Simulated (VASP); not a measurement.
# CaZrN2 (R-3m) in VASP: single point with r2SCAN

Aim: the single point of CaZrN2 with r2SCAN.

Everything below comes from runs of VASP 6.6.1. Logs are shortened: lines on timing, memory, paths and dates and some standing lists are left out, and cuts for length are marked.

## 1. The cell of the first run

Symmetry: R-3m, No. 166, trigonal system. Conventional cell: a = 3.314 Å, b = 3.314 Å, c = 16.820 Å, α = 90.00°, β = 90.00°, γ = 120.00°. Ca (site symmetry -3m) has 6 N at 2.50 Å and 6 Ca at 3.31 Å and 6 Zr at 3.39 Å within 3.4 Å. Zr (site symmetry -3m) has 6 N at 2.26 Å within 3.0 Å. N (site symmetry 3m) has 3 Zr at 2.26 Å and 3 Ca at 2.50 Å and 3 N at 3.07 Å within 3.1 Å.

## 2. Single point, r2SCAN

The input, POSCAR:

```
CaZrN2
1.0
    1.6570900000      0.9567220000      5.6066930000
   -1.6570900000      0.9567220000      5.6066930000
    0.0000000000     -1.9134430000      5.6066930000
Ca Zr N
1 1 2
Direct
    0.0000000000      0.0000000000      0.0000000000
    0.5000000000      0.5000000000      0.5000000000
    0.2381220000      0.2381220000      0.2381220000
    0.7618780000      0.7618780000      0.7618780000
```

The input, INCAR.step1:

```
SYSTEM = CaZrN2
PREC = Accurate
ENCUT = 660
ISMEAR = 0
SIGMA = 0.01
LREAL = .False.
LASPH = .True.
NELM = 120
NBANDS = 24
GGA = PE
ALGO = Normal
EDIFF = 1E-5
LWAVE = .True.
LCHARG = .False.
GGA_COMPAT = .False.
```

The input, INCAR.step2:

```
SYSTEM = CaZrN2
PREC = Accurate
ENCUT = 660
EDIFF = 1E-6
ISMEAR = 0
SIGMA = 0.01
LREAL = .False.
LASPH = .True.
NELM = 120
ALGO = Normal
ISIF = 2
LWAVE = .False.
LCHARG = .False.
METAGGA = R2SCAN
LMIXTAU = .True.
NBANDS = 24
ISTART = 1
GGA_COMPAT = .False.
```

The input, KPOINTS:

```
regular mesh
0
Gamma
  3 3 3
  0 0 0
```

Potentials or basis: VASP PAW PBE potentials, release 64 (Ca_sv, Zr_sv, N).

On the command line:

```sh
cat potpaw_PBE.64/Ca_sv/POTCAR potpaw_PBE.64/Zr_sv/POTCAR potpaw_PBE.64/N/POTCAR > POTCAR
cp INCAR.step1 INCAR
mpirun -np 1 vasp_std > vasp.out
cp INCAR.step2 INCAR
mpirun -np 1 vasp_std > vasp.out
```

OUTCAR:

```text
SYSTEM = CaZrN2
   PREC = Accurate
   ENCUT = 660
   EDIFF = 1E-6
   ISMEAR = 0
   LREAL = .False.
   LASPH = .True.
   NELM = 120
   ISIF = 2
   METAGGA = R2SCAN
   ISTART = 1

 ion  position               nearest neighbor table
   1  0.000  0.000  0.000-   2 3.39   2 3.39   2 3.39   2 3.39   2 3.39   2 3.39
   2  0.500  0.500  0.500-   3 2.26   3 2.26   4 2.26   4 2.26   3 2.26   4 2.26   1 3.39   1 3.39
                             1 3.39   1 3.39   1 3.39   1 3.39
   3  0.238  0.238  0.238-   2 2.26   2 2.26   2 2.26
   4  0.762  0.762  0.762-   2 2.26   2 2.26   2 2.26

  LATTYP: Found a trigonal (rhomboedric) cell.
 ALAT       =     5.9242105508
 COS(alpha) =     0.8435190661

  Lattice vectors:

 A1 = (   1.6570900000,   0.9567220000,   5.6066930000)
 A2 = (  -1.6570900000,   0.9567220000,   5.6066930000)
 A3 = (   0.0000000000,  -1.9134430000,   5.6066930000)

Analysis of symmetry for initial positions (statically):
=====================================================================
 Subroutine PRICEL returns:
 Original cell was already a primitive cell.

 Routine SETGRP: Setting up the symmetry group for a
 trigonal (rhombohedral) supercell.

 Subroutine GETGRP returns: Found 12 space group operations
 (whereof 12 operations were pure point group operations)
 out of a pool of 12 trial point group operations.

The static configuration has the point symmetry D_3d.

Analysis of symmetry for dynamics (positions and initial velocities):
=====================================================================
 Subroutine PRICEL returns:
 Original cell was already a primitive cell.

 Routine SETGRP: Setting up the symmetry group for a
 trigonal (rhombohedral) supercell.

 Subroutine GETGRP returns: Found 12 space group operations
 (whereof 12 operations were pure point group operations)
 out of a pool of 12 trial point group operations.

The dynamic configuration has the point symmetry D_3d.

 Subroutine INISYM returns: Found 12 space group operations
 (whereof 12 operations are pure point group operations),
 and found     1 'primitive' translations

----------------------------------------------------------------------------------------

                                     Primitive cell

  volume of cell :      53.3322

  direct lattice vectors                    reciprocal lattice vectors
     1.657090000  0.956722000  5.606693000     0.301733762  0.174206013  0.059452743
    -1.657090000  0.956722000  5.606693000    -0.301733762  0.174206013  0.059452743
     0.000000000 -1.913443000  5.606693000     0.000000000 -0.348412025  0.059452774

  length of vectors
     5.924210551  5.924210551  5.924210539     0.353448195  0.353448195  0.353448117

  position of ions in fractional coordinates (direct lattice)
     0.000000000  0.000000000  0.000000000
     0.500000000  0.500000000  0.500000000
     0.238122000  0.238122000  0.238122000
     0.761878000  0.761878000  0.761878000

  ion indices of the primitive-cell ions
   primitive index   ion index
                 1           1
                 2           2
                 3           3
                 4           4

----------------------------------------------------------------------------------------

 KPOINTS: regular mesh

Automatic generation of k-mesh.
 Grid dimensions read from file:
 generate k-points for:    3    3    3

 Generating k-lattice:

  Cartesian coordinates                     Fractional coordinates (reciprocal lattice)
     0.100577921  0.058068671  0.019817581     0.333333333 -0.000000000  0.000000000
    -0.100577921  0.058068671  0.019817581    -0.000000000  0.333333333  0.000000000
     0.000000000 -0.116137342  0.019817591     0.000000000  0.000000000  0.333333333

  Length of vectors
     0.117816065  0.117816065  0.117816039

  Shift w.r.t. Gamma in fractional coordinates (k-lattice)
     0.000000000  0.000000000  0.000000000

 Subroutine IBZKPT returns following result:
 ===========================================

 Found      6 irreducible k-points:

 Following reciprocal coordinates:
            Coordinates               Weight
  0.000000  0.000000  0.000000      1.000000
  0.333333 -0.000000  0.000000      6.000000
  0.333333  0.333333  0.000000      6.000000
 -0.333333  0.333333  0.000000      6.000000
  0.333333  0.333333  0.333333      2.000000
 -0.333333  0.333333  0.333333      6.000000
   k-points           NKPTS =      6   k-points in BZ     NKDIM =      6   number of bands    NBANDS=     24
   number of dos      NEDOS =    301   number of ions     NIONS =      4
   total plane-waves  NPLWV = 125000
   dimension x,y,z NGX =    50 NGY =   50 NGZ =   50
   dimension x,y,z NGXF=   100 NGYF=  100 NGZF=  100
   ions per type =               1   1   2
   NGX,Y,Z   is equivalent  to a cutoff of  14.03, 14.03, 14.03 a.u.
   NGXF,Y,Z  is equivalent  to a cutoff of  28.06, 28.06, 28.06 a.u.
 SYSTEM =  CaZrN2
   PREC   = accura    normal or accurate (medium, high low for compatibility)
   ISTART =      1    job   : 0-new  1-cont  2-samecut
   ICHARG =      0    charge: 1-file 2-atom 10-const
   ISPIN  =      1    spin polarized calculation?
   LNONCOLLINEAR =      F non collinear calculations
   LSORBIT =      F    spin-orbit coupling
   LASPH  =      T    aspherical Exc in radial PAW
   ENCUT  =  660.0 eV  48.51 Ry    6.96 a.u.  12.41 12.41 12.41*2*pi/ulx,y,z
   NELM   =    120;   NELMIN=  2; NELMDL=  0     # of ELM steps
   EDIFF  = 0.1E-05   stopping-criterion for ELM
   LREAL  =      F    real-space projection
   EDIFFG = 0.1E-04   stopping-criterion for IOM
   NSW    =      0    number of steps for IOM
   IBRION =     -1    ionic relax: 0-MD 1-quasi-New 2-CG
   NFREE  =      0    steps in history (QN), initial steepest desc. (CG)
   ISIF   =      2    stress and relaxation
   ISYM   =      2    0-nonsym 1-usesym 2-fastsym
   POTIM  = 0.5000    time-step for ionic-motion
   TEBEG  =    0.0;   TEEND  =   0.0 temperature during run
   PSTRESS=    0.0 pullay stress
   NELECT =      32.0000    total number of electrons
   NUPDOWN=      -1.0000    fix difference up-down
   EMIN   =  10.00;   EMAX   =-10.00  energy-range for DOS
   EFERMI =   0.00;   METHOD = LEGACY
   ISMEAR =     0;   SIGMA  =   0.01  broadening in eV -4-tet -1-fermi 0-gaus
   EFERMI_NEDOS =   21; number of points for ismear=-14 and -15
   IALGO  =     38    algorithm
   IMIX   =      4    mixing-type and parameters
     AMIX     =   0.40;   BMIX     =  1.00
     AMIX_MAG =   1.60;   BMIX_MAG =  1.00
  volume/ion in A,a.u.               =      13.33        89.98
  Fermi-wavevector in a.u.,A,eV,Ry     =   1.380792  2.609318 25.940683  1.906586
  Thomas-Fermi vector in A             =   2.505636
   LORBIT       =      0    0 simple, 1 ext, 2 COOP (PROOUT), +10 PAW based schemes
   METAGGA = R2SCAN    functional components
   LHFCALC =     F    Hartree Fock is set to
   AEXX    =    0.0000 exact exchange contribution
   IVDW    =     0    specifies the selected vdW correction
   LEPSILON=     F    determine dielectric tensor
   LRPA    =     F    only Hartree local field effects (RPA)
 non-spin polarized calculation
 Gauss-broadening in eV      SIGMA  =   0.01
  energy-cutoff  :      660.00
  volume of cell :       53.33
 maximum number of plane-waves:      2063
 NGX is ok and might be reduce to    50
   NGX = 25   NGY = 25   NGZ = 25

 number of electron      32.0000000 magnetization

 Free energy of the ion-electron system (eV)
  ---------------------------------------------------
  ext. energy  EPLUGINS =         0.00000000
  ---------------------------------------------------
  free energy    TOTEN  =       -55.05951848 eV

  energy without entropy =      -55.05951848  energy(sigma->0) =      -55.05951848

 E-fermi :   6.6166     XC(G=0): -12.0196

 val. band max:        6.4991174405   @ k =   0.0000   0.0000   0.0000
 cond. band min:       7.7400571025   @ k =  -0.3333   0.3333   0.3333
 fundamental gap:      1.2409396620
 Fermi energy:         6.6166112623

 k-point     1 :       0.0000    0.0000    0.0000
  band No.  band energies     occupation
      1     -43.3279      2.00000
      2     -34.0698      2.00000
      3     -20.8762      2.00000
      4     -20.3447      2.00000
      5     -20.3447      2.00000
      6     -14.3587      2.00000
      7     -14.0328      2.00000
      8     -14.0328      2.00000
      9      -7.8095      2.00000
     10      -5.8750      2.00000
     11       1.8936      2.00000
     12       3.4779      2.00000
     13       3.4779      2.00000
     14       6.2371      2.00000
     15       6.4991      2.00000
     16       6.4991      2.00000
     17       9.4302      0.00000
     18       9.4302      0.00000
     19       9.7956      0.00000
     20      11.5733      0.00000
     21      12.0098      0.00000
     22      12.0098      0.00000
     23      13.1094      0.00000
     24      13.4354      0.00000

 k-point     2 :       0.3333   -0.0000    0.0000
  band No.  band energies     occupation
      1     -43.2725      2.00000
      2     -34.0080      2.00000
      3     -20.9074      2.00000
      4     -20.7264      2.00000
      5     -20.4578      2.00000
      6     -14.5493      2.00000
      7     -14.2331      2.00000
      8     -14.1348      2.00000
      9      -6.8474      2.00000
     10      -6.4031      2.00000
     11       2.9258      2.00000
     12       3.2878      2.00000
     13       4.0280      2.00000
     14       4.0571      2.00000
     15       5.3768      2.00000
     16       5.4211      2.00000
     17       8.9924      0.00000
     18      10.7233      0.00000
     19      11.4044      0.00000
     20      11.5329      0.00000
     21      13.1869      0.00000
     22      13.5071      0.00000
     23      13.6579      0.00000
     24      14.0746      0.00000

 k-point     3 :       0.3333    0.3333    0.0000
  band No.  band energies     occupation
      1     -43.2725      2.00000
      2     -34.0080      2.00000
      3     -20.9094      2.00000
      4     -20.7285      2.00000
      5     -20.4581      2.00000
      6     -14.5382      2.00000
      7     -14.2265      2.00000
      8     -14.1333      2.00000
      9      -6.9180      2.00000
     10      -6.3541      2.00000
     11       2.6681      2.00000
     12       3.7368      2.00000
     13       3.9583      2.00000
     14       3.9794      2.00000
     15       5.3437      2.00000
     16       5.4477      2.00000
     17       8.4053      0.00000
     18      11.0094      0.00000
     19      11.3008      0.00000
     20      11.8385      0.00000
     21      13.3439      0.00000
     22      13.9918      0.00000
     23      14.2986      0.00000
     24      14.3978      0.00000

 k-point     4 :      -0.3333    0.3333    0.0000
  band No.  band energies     occupation
      1     -43.2446      2.00000
      2     -33.9766      2.00000
      3     -20.8506      2.00000
      4     -20.8488      2.00000
      5     -20.6604      2.00000
      6     -14.4898      2.00000
      7     -14.4846      2.00000
      8     -14.1543      2.00000
      9      -6.5122      2.00000
     10      -6.5117      2.00000
     11       3.1033      2.00000
     12       3.4546      2.00000
     13       3.6441      2.00000
     14       4.4481      2.00000
     15       4.4636      2.00000
     16       4.9951      2.00000
     17       9.7320      0.00000
     18      10.9247      0.00000
     19      10.9990      0.00000
     20      12.5145      0.00000
     21      13.2849      0.00000
     22      13.7182      0.00000
     23      14.2982      0.00000
     24      14.4838      0.00000

 k-point     5 :       0.3333    0.3333    0.3333
  band No.  band energies     occupation
      1     -43.3278      2.00000
      2     -34.0704      2.00000
      3     -20.8647      2.00000
      4     -20.3447      2.00000
      5     -20.3447      2.00000
      6     -14.4122      2.00000
      7     -14.0331      2.00000
      8     -14.0331      2.00000
      9      -7.4626      2.00000
     10      -6.2505      2.00000
     11       2.6202      2.00000
     12       3.6336      2.00000
     13       3.6336      2.00000
     14       4.9454      2.00000
     15       6.0684      2.00000
     16       6.0684      2.00000
     17       9.6572      0.00000
     18       9.6572      0.00000
     19      10.2301      0.00000
     20      11.2217      0.00000
     21      12.5805      0.00000
     22      12.5805      0.00000
     23      13.4086      0.00000
     24      13.4670      0.00000

 k-point     6 :      -0.3333    0.3333    0.3333
  band No.  band energies     occupation
      1     -43.2725      2.00000
      2     -34.0081      2.00000
      3     -20.9105      2.00000
      4     -20.7248      2.00000
      5     -20.4580      2.00000
      6     -14.5360      2.00000
      7     -14.2368      2.00000
      8     -14.1338      2.00000
      9      -6.9880      2.00000
     10      -6.2461      2.00000
     11       2.4378      2.00000
     12       3.4817      2.00000
     13       3.8482      2.00000
     14       4.2558      2.00000
     15       5.7174      2.00000
     16       5.8806      2.00000
     17       7.7401      0.00000
     18      11.1196      0.00000
     19      11.3166      0.00000
     20      12.2497      0.00000
     21      13.0290      0.00000
     22      13.4727      0.00000
     23      13.6654      0.00000
     24      14.2127      0.00000

------------------------ aborting loop because EDIFF is reached ----------------------------------------

  FORCE on cell =-STRESS in cart. coord.  units (eV):
  Direction    XX          YY          ZZ          XY          YZ          ZX
  --------------------------------------------------------------------------------------
  -------------------------------------------------------------------------------------
  Total        0.3778499      0.3778502     -0.1222545      0.0000000     -0.0000000      0.0000000
  in kB       11.3511585     11.3511659     -3.6727029      0.0000000     -0.0000002      0.0000000
  external PRESSURE =       6.3432072 kB  Pullay stress =       0.0000000 kB

 VOLUME and BASIS-vectors are now :
 -----------------------------------------------------------------------------
  energy-cutoff  :      660.00
  volume of cell :       53.33
      direct lattice vectors                 reciprocal lattice vectors
     1.657090000  0.956722000  5.606693000     0.301733762  0.174206013  0.059452743
    -1.657090000  0.956722000  5.606693000    -0.301733762  0.174206013  0.059452743
     0.000000000 -1.913443000  5.606693000     0.000000000 -0.348412025  0.059452774

 POSITION                                       TOTAL-FORCE (eV/Angst)
 -----------------------------------------------------------------------------------
      0.00000      0.00000      0.00000         0.000000     -0.000000      0.000000
      0.00000      0.00000      8.41004        -0.000000     -0.000000      0.000000
      0.00000      0.00000      4.00523        -0.000000     -0.000000     -0.099197
      0.00000      0.00000     12.81485        -0.000000      0.000000      0.099197
 -----------------------------------------------------------------------------------
    total drift:                                0.000000      0.000000     -0.000000

  FREE ENERGIE OF THE ION-ELECTRON SYSTEM (eV)
  ---------------------------------------------------
  free  energy   TOTEN  =       -55.0595184789 eV

  energy  without entropy=      -55.0595184789  energy(sigma->0) =      -55.05951848
```

Wall time 4.4 min (1 thread of Intel Xeon 8481C, shared host); peak memory 0.39 GiB.

What came out:

```
Free energy            : -55.0595 eV
Pressure               : 0.6 GPa
Largest force          : 0.099 eV/Å
Band gap on the k mesh : 1.24 eV (least direct gap 1.86 eV)
```

Forces in eV/Å, atoms in the order of the input:
```
Ca   0.000  0.000  0.000
Zr   0.000  0.000  0.000
N    0.000  0.000 -0.099
N    0.000  0.000  0.099
```

Stress tensor (GPa, compression positive):
```
 1.14  0.00  0.00
 0.00  1.14  0.00
 0.00  0.00 -0.37
```

Caveat: the k points lie up to 0.74 Å⁻¹ apart; the PAW data sets were made with another functional, which shifts forces and pressure a little.
